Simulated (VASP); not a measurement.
# Bi2BrClO2 (P4mm) in VASP: single point with PBEsol

Aim: the single point of Bi2BrClO2 with PBEsol.

All numbers are computed with VASP 6.6.1; they aren't measurements. Logs are shortened: lines on timing, memory, paths and dates and some standing lists are left out, and cuts for length are marked.

## 1. The cell of the first run

It takes space group P4mm (No. 99, tetragonal). Conventional cell: a = 3.902 Å, b = 3.902 Å, c = 7.766 Å, α = 90.00°, β = 90.00°, γ = 90.00°. Bi (site symmetry 4mm) has 4 O at 2.31 Å and 4 Br at 3.17 Å within 3.2 Å. Within 3.1 Å of Bi (site symmetry 4mm) lie 4 O at 2.32 Å and 4 Cl at 3.06 Å. Within 4.2 Å of Br (site symmetry 4mm) lie 6 Bi at 3.17 to 4.06 Å and 4 O at 3.41 Å and 4 Cl at 3.65 Å and 4 Br at 3.90 Å. Within 4.0 Å of Cl (site symmetry 4mm) lie 6 Bi at 3.06 to 3.95 Å and 4 O at 3.23 Å and 4 Br at 3.65 Å and 4 Cl at 3.90 Å. O (site symmetry 2mm) has 4 Bi at 2.31 to 2.32 Å and 4 O at 2.76 Å within 3.1 Å.

## 2. Single point, PBEsol

The input, INCAR:

```
PREC     = Accurate       # precision mode
ENCUT    = 520            # plane-wave cutoff, eV
EDIFF    = 1E-7           # SCF threshold, eV
ISMEAR   = 0              # smearing method
SIGMA    = 0.01           # smearing width, eV
LREAL    = False          # projectors in reciprocal space
LASPH    = True           # aspherical terms in the spheres
NELM     = 60             # most SCF steps
ALGO     = Normal         # electronic algorithm
ISIF     = 2              # what is computed and relaxed
LWAVE    = False          # write WAVECAR
LCHARG   = False          # write CHGCAR
GGA      = PS             # functional
NBANDS   = 37             # bands
```

The input, KPOINTS:

```
regular mesh
0
Gamma
  4 4 2
```

The input, POSCAR:

```
Bi2BrClO2
1.0
    3.9023451320      0.0000000000      0.0000000000
    0.0000000000      3.9023451320      0.0000000000
    0.0000000000      0.0000000000      7.7658884282
Bi Br Cl O
2 1 1 2
Direct
    0.5000000000      0.5000000000      0.8444465021
    0.0000000000      0.0000000000      0.1662179569
    0.0000000000      0.0000000000      0.6437349171
    0.5000000000      0.5000000000      0.3363677969
    0.0000000000      0.5000000000      0.0046164135
    0.5000000000      0.0000000000      0.0046164135
```

Potentials or basis: VASP PAW PBE potentials, release 64 (Bi_d, Br, Cl, O).

Command:

```
cat potpaw_PBE.64/Bi_d/POTCAR potpaw_PBE.64/Br/POTCAR potpaw_PBE.64/Cl/POTCAR potpaw_PBE.64/O/POTCAR > POTCAR
mpirun -np 1 vasp_std > vasp.out
```

OUTCAR:

```text
PREC = Accurate
   ENCUT = 520
   EDIFF = 1E-7
   ISMEAR = 0
   LREAL = False
   LASPH = True
   NELM = 60
   ISIF = 2
   GGA = PS

 ion  position               nearest neighbor table
   1  0.500  0.500  0.844-   5 2.31   6 2.31   6 2.31   5 2.31   3 3.17   3 3.17   3 3.17   3 3.17
                             2 3.72   2 3.72   2 3.72   2 3.72
   2  0.000  0.000  0.166-   5 2.32   6 2.32   5 2.32   6 2.32   4 3.06   4 3.06   4 3.06   4 3.06
                             1 3.72   1 3.72   1 3.72   1 3.72
   3  0.000  0.000  0.644-   1 3.17   1 3.17   1 3.17   1 3.17
   4  0.500  0.500  0.336-   2 3.06   2 3.06   2 3.06   2 3.06
   5  0.000  0.500  0.005-   1 2.31   1 2.31   2 2.32   2 2.32
   6  0.500  0.000  0.005-   1 2.31   1 2.31   2 2.32   2 2.32

  LATTYP: Found a simple tetragonal cell.
 ALAT       =     3.9023451320
 C/A-ratio  =     1.9900567903

  Lattice vectors:

 A1 = (   3.9023451320,   0.0000000000,   0.0000000000)
 A2 = (   0.0000000000,   3.9023451320,   0.0000000000)
 A3 = (   0.0000000000,   0.0000000000,   7.7658884282)

Analysis of symmetry for initial positions (statically):
=====================================================================
 Subroutine PRICEL returns:
 Original cell was already a primitive cell.

 Routine SETGRP: Setting up the symmetry group for a
 simple tetragonal supercell.

 Subroutine GETGRP returns: Found  8 space group operations
 (whereof  8 operations were pure point group operations)
 out of a pool of 16 trial point group operations.

The static configuration has the point symmetry C_4v.

Analysis of symmetry for dynamics (positions and initial velocities):
=====================================================================
 Subroutine PRICEL returns:
 Original cell was already a primitive cell.

 Routine SETGRP: Setting up the symmetry group for a
 simple tetragonal supercell.

 Subroutine GETGRP returns: Found  8 space group operations
 (whereof  8 operations were pure point group operations)
 out of a pool of 16 trial point group operations.

The dynamic configuration has the point symmetry C_4v.

 Subroutine INISYM returns: Found  8 space group operations
 (whereof  8 operations are pure point group operations),
 and found     1 'primitive' translations

----------------------------------------------------------------------------------------

                                     Primitive cell

  volume of cell :     118.2613

  direct lattice vectors                    reciprocal lattice vectors
     3.902345132  0.000000000  0.000000000     0.256256166  0.000000000  0.000000000
     0.000000000  3.902345132  0.000000000     0.000000000  0.256256166  0.000000000
     0.000000000  0.000000000  7.765888428     0.000000000  0.000000000  0.128768268

  length of vectors
     3.902345132  3.902345132  7.765888428     0.256256166  0.256256166  0.128768268

  position of ions in fractional coordinates (direct lattice)
     0.500000000  0.500000000  0.844446502
     0.000000000  0.000000000  0.166217957
     0.000000000  0.000000000  0.643734917
     0.500000000  0.500000000  0.336367797
     0.000000000  0.500000000  0.004616414
     0.500000000  0.000000000  0.004616414

  ion indices of the primitive-cell ions
   primitive index   ion index
                 1           1
                 2           2
                 3           3
                 4           4
                 5           5
                 6           6

----------------------------------------------------------------------------------------

 KPOINTS: regular mesh

Automatic generation of k-mesh.
 Grid dimensions read from file:
 generate k-points for:    4    4    2

 Generating k-lattice:

  Cartesian coordinates                     Fractional coordinates (reciprocal lattice)
     0.064064041  0.000000000  0.000000000     0.250000000  0.000000000  0.000000000
     0.000000000  0.064064041  0.000000000     0.000000000  0.250000000  0.000000000
     0.000000000  0.000000000  0.064384134     0.000000000  0.000000000  0.500000000

  Length of vectors
     0.064064041  0.064064041  0.064384134

  Shift w.r.t. Gamma in fractional coordinates (k-lattice)
     0.000000000  0.000000000  0.000000000

 Subroutine IBZKPT returns following result:
 ===========================================

 Found     12 irreducible k-points:

 Following reciprocal coordinates:
            Coordinates               Weight
  0.000000  0.000000  0.000000      1.000000
  0.250000  0.000000  0.000000      4.000000
  0.500000  0.000000  0.000000      2.000000
  0.250000  0.250000  0.000000      4.000000
  0.500000  0.250000  0.000000      4.000000
  0.500000  0.500000  0.000000      1.000000
  0.000000  0.000000  0.500000      1.000000
  0.250000  0.000000  0.500000      4.000000
  0.500000  0.000000  0.500000      2.000000
  0.250000  0.250000  0.500000      4.000000
  0.500000  0.250000  0.500000      4.000000
  0.500000  0.500000  0.500000      1.000000
   k-points           NKPTS =     12   k-points in BZ     NKDIM =     12   number of bands    NBANDS=     37
   number of dos      NEDOS =    301   number of ions     NIONS =      6
   total plane-waves  NPLWV =  54000
   dimension x,y,z NGX =    30 NGY =   30 NGZ =   60
   dimension x,y,z NGXF=    60 NGYF=   60 NGZF=  120
   ions per type =               2   1   1   2
   NGX,Y,Z   is equivalent  to a cutoff of  12.78, 12.78, 12.84 a.u.
   NGXF,Y,Z  is equivalent  to a cutoff of  25.56, 25.56, 25.69 a.u.
 SYSTEM =  unknown system
   PREC   = accura    normal or accurate (medium, high low for compatibility)
   ISTART =      0    job   : 0-new  1-cont  2-samecut
   ICHARG =      2    charge: 1-file 2-atom 10-const
   ISPIN  =      1    spin polarized calculation?
   LNONCOLLINEAR =      F non collinear calculations
   LSORBIT =      F    spin-orbit coupling
   LASPH  =      T    aspherical Exc in radial PAW
   ENCUT  =  520.0 eV  38.22 Ry    6.18 a.u.   7.26  7.26 14.44*2*pi/ulx,y,z
   NELM   =     60;   NELMIN=  2; NELMDL= -5     # of ELM steps
   EDIFF  = 0.1E-06   stopping-criterion for ELM
   LREAL  =      F    real-space projection
   EDIFFG = 0.1E-05   stopping-criterion for IOM
   NSW    =      0    number of steps for IOM
   IBRION =     -1    ionic relax: 0-MD 1-quasi-New 2-CG
   NFREE  =      0    steps in history (QN), initial steepest desc. (CG)
   ISIF   =      2    stress and relaxation
   ISYM   =      2    0-nonsym 1-usesym 2-fastsym
   POTIM  = 0.5000    time-step for ionic-motion
   TEBEG  =    0.0;   TEEND  =   0.0 temperature during run
   PSTRESS=    0.0 pullay stress
   NELECT =      56.0000    total number of electrons
   NUPDOWN=      -1.0000    fix difference up-down
   EMIN   =  10.00;   EMAX   =-10.00  energy-range for DOS
   EFERMI =   0.00;   METHOD = LEGACY
   ISMEAR =     0;   SIGMA  =   0.01  broadening in eV -4-tet -1-fermi 0-gaus
   EFERMI_NEDOS =   21; number of points for ismear=-14 and -15
   IALGO  =     38    algorithm
   IMIX   =      4    mixing-type and parameters
     AMIX     =   0.40;   BMIX     =  1.00
     AMIX_MAG =   1.60;   BMIX_MAG =  1.00
  volume/ion in A,a.u.               =      19.71       133.01
  Fermi-wavevector in a.u.,A,eV,Ry     =   1.276018  2.411324 22.153291  1.628221
  Thomas-Fermi vector in A             =   2.408697
   LORBIT       =      0    0 simple, 1 ext, 2 COOP (PROOUT), +10 PAW based schemes
   GGA     = PS    functional components
   LHFCALC =     F    Hartree Fock is set to
   AEXX    =    0.0000 exact exchange contribution
   IVDW    =     0    specifies the selected vdW correction
   LEPSILON=     F    determine dielectric tensor
   LRPA    =     F    only Hartree local field effects (RPA)
 non-spin polarized calculation
 Gauss-broadening in eV      SIGMA  =   0.01
  energy-cutoff  :      520.00
  volume of cell :      118.26
 maximum number of plane-waves:      3226
 NGX is ok and might be reduce to    30
   NGX = 15   NGY = 15   NGZ = 29

 number of electron      55.9999987 magnetization

 Free energy of the ion-electron system (eV)
  ---------------------------------------------------
  ext. energy  EPLUGINS =         0.00000000
  ---------------------------------------------------
  free energy    TOTEN  =       -30.30765314 eV

  energy without entropy =      -30.30765314  energy(sigma->0) =      -30.30765314

 E-fermi :   4.4304     XC(G=0): -10.3465

 val. band max:        4.3079013753   @ k =   0.5000   0.0000   0.5000
 cond. band min:       6.5916317956   @ k =   0.0000   0.0000   0.5000
 fundamental gap:      2.2837304203
 Fermi energy:         4.4303642741

 k-point     1 :       0.0000    0.0000    0.0000
  band No.  band energies     occupation
      1     -17.7126      2.00000
      2     -17.5222      2.00000
      3     -17.5222      2.00000
      4     -17.5216      2.00000
      5     -17.4921      2.00000
      6     -17.4597      2.00000
[... 29 lines left out ...]
     36      12.9088      0.00000
     37      12.9189      0.00000

 k-point     2 :       0.2500    0.0000    0.0000
  band No.  band energies     occupation
      1     -17.6955      2.00000
      2     -17.5475      2.00000
      3     -17.5182      2.00000
      4     -17.5079      2.00000
      5     -17.4797      2.00000
      6     -17.4768      2.00000
[... 29 lines left out ...]
     36      13.1335      0.00000
     37      13.9234      0.00000

 k-point     3 :       0.5000    0.0000    0.0000
  band No.  band energies     occupation
      1     -17.6543      2.00000
      2     -17.6355      2.00000
      3     -17.5131      2.00000
      4     -17.5102      2.00000
      5     -17.4923      2.00000
      6     -17.4707      2.00000
[... 29 lines left out ...]
     36      13.2141      0.00000
     37      13.7582      0.00000
[... 281 lines left out ...]
 k-point    11 :       0.5000    0.2500    0.5000
  band No.  band energies     occupation
      1     -17.6796      2.00000
      2     -17.6708      2.00000
      3     -17.5001      2.00000
      4     -17.4952      2.00000
      5     -17.4832      2.00000
      6     -17.4425      2.00000
[... 29 lines left out ...]
     36      13.9732      0.00000
     37      14.6658      0.00000

 k-point    12 :       0.5000    0.5000    0.5000
  band No.  band energies     occupation
      1     -17.7061      2.00000
      2     -17.7061      2.00000
      3     -17.5032      2.00000
      4     -17.4915      2.00000
      5     -17.4503      2.00000
      6     -17.4317      2.00000
[... 29 lines left out ...]
     36      14.8806      0.00000
     37      14.9842      0.00000

------------------------ aborting loop because EDIFF is reached ----------------------------------------

  FORCE on cell =-STRESS in cart. coord.  units (eV):
  Direction    XX          YY          ZZ          XY          YZ          ZX
  --------------------------------------------------------------------------------------
  -------------------------------------------------------------------------------------
  Total       -0.2006655     -0.2006655      0.1244498      0.0000000      0.0000000     -0.0000000
  in kB       -2.7185715     -2.7185715      1.6860179      0.0000000      0.0000000     -0.0000000
  external PRESSURE =      -1.2503751 kB  Pullay stress =       0.0000000 kB

 VOLUME and BASIS-vectors are now :
 -----------------------------------------------------------------------------
  energy-cutoff  :      520.00
  volume of cell :      118.26
      direct lattice vectors                 reciprocal lattice vectors
     3.902345132  0.000000000  0.000000000     0.256256166  0.000000000  0.000000000
     0.000000000  3.902345132  0.000000000     0.000000000  0.256256166  0.000000000
     0.000000000  0.000000000  7.765888428     0.000000000  0.000000000  0.128768268

 POSITION                                       TOTAL-FORCE (eV/Angst)
 -----------------------------------------------------------------------------------
      1.95117      1.95117      6.55788        -0.000000     -0.000000     -0.185158
      0.00000      0.00000      1.29083         0.000000      0.000000      0.163513
      0.00000      0.00000      4.99917        -0.000000     -0.000000      0.056532
      1.95117      1.95117      2.61219        -0.000000      0.000000     -0.055880
      0.00000      1.95117      0.03585        -0.000000     -0.000000      0.010496
      1.95117      0.00000      0.03585        -0.000000     -0.000000      0.010496
 -----------------------------------------------------------------------------------
    total drift:                                0.000000      0.000000      0.000681

  FREE ENERGIE OF THE ION-ELECTRON SYSTEM (eV)
  ---------------------------------------------------
  free  energy   TOTEN  =       -30.3076531380 eV

  energy  without entropy=      -30.3076531380  energy(sigma->0) =      -30.30765314
```

It took 77 s on 1 thread of Intel Xeon 8259CL, shared host; peak memory 0.24 GiB.

What came out:

- Free energy: -30.3077 eV
- Pressure: -0.1 GPa
- Largest force: 0.185 eV/Å
- Band gap on the k mesh: 2.28 eV (least direct gap 2.56 eV)

Forces in eV/Å, atoms in the order of the input:
```
Bi   0.000  0.000 -0.185
Bi   0.000  0.000  0.164
Br   0.000  0.000  0.057
Cl   0.000  0.000 -0.056
O    0.000  0.000  0.010
O    0.000  0.000  0.010
```

Caveat: the PAW data sets were made with another functional, which shifts forces and pressure a little; spin-orbit coupling is left out, which moves the levels of the heavy elements.
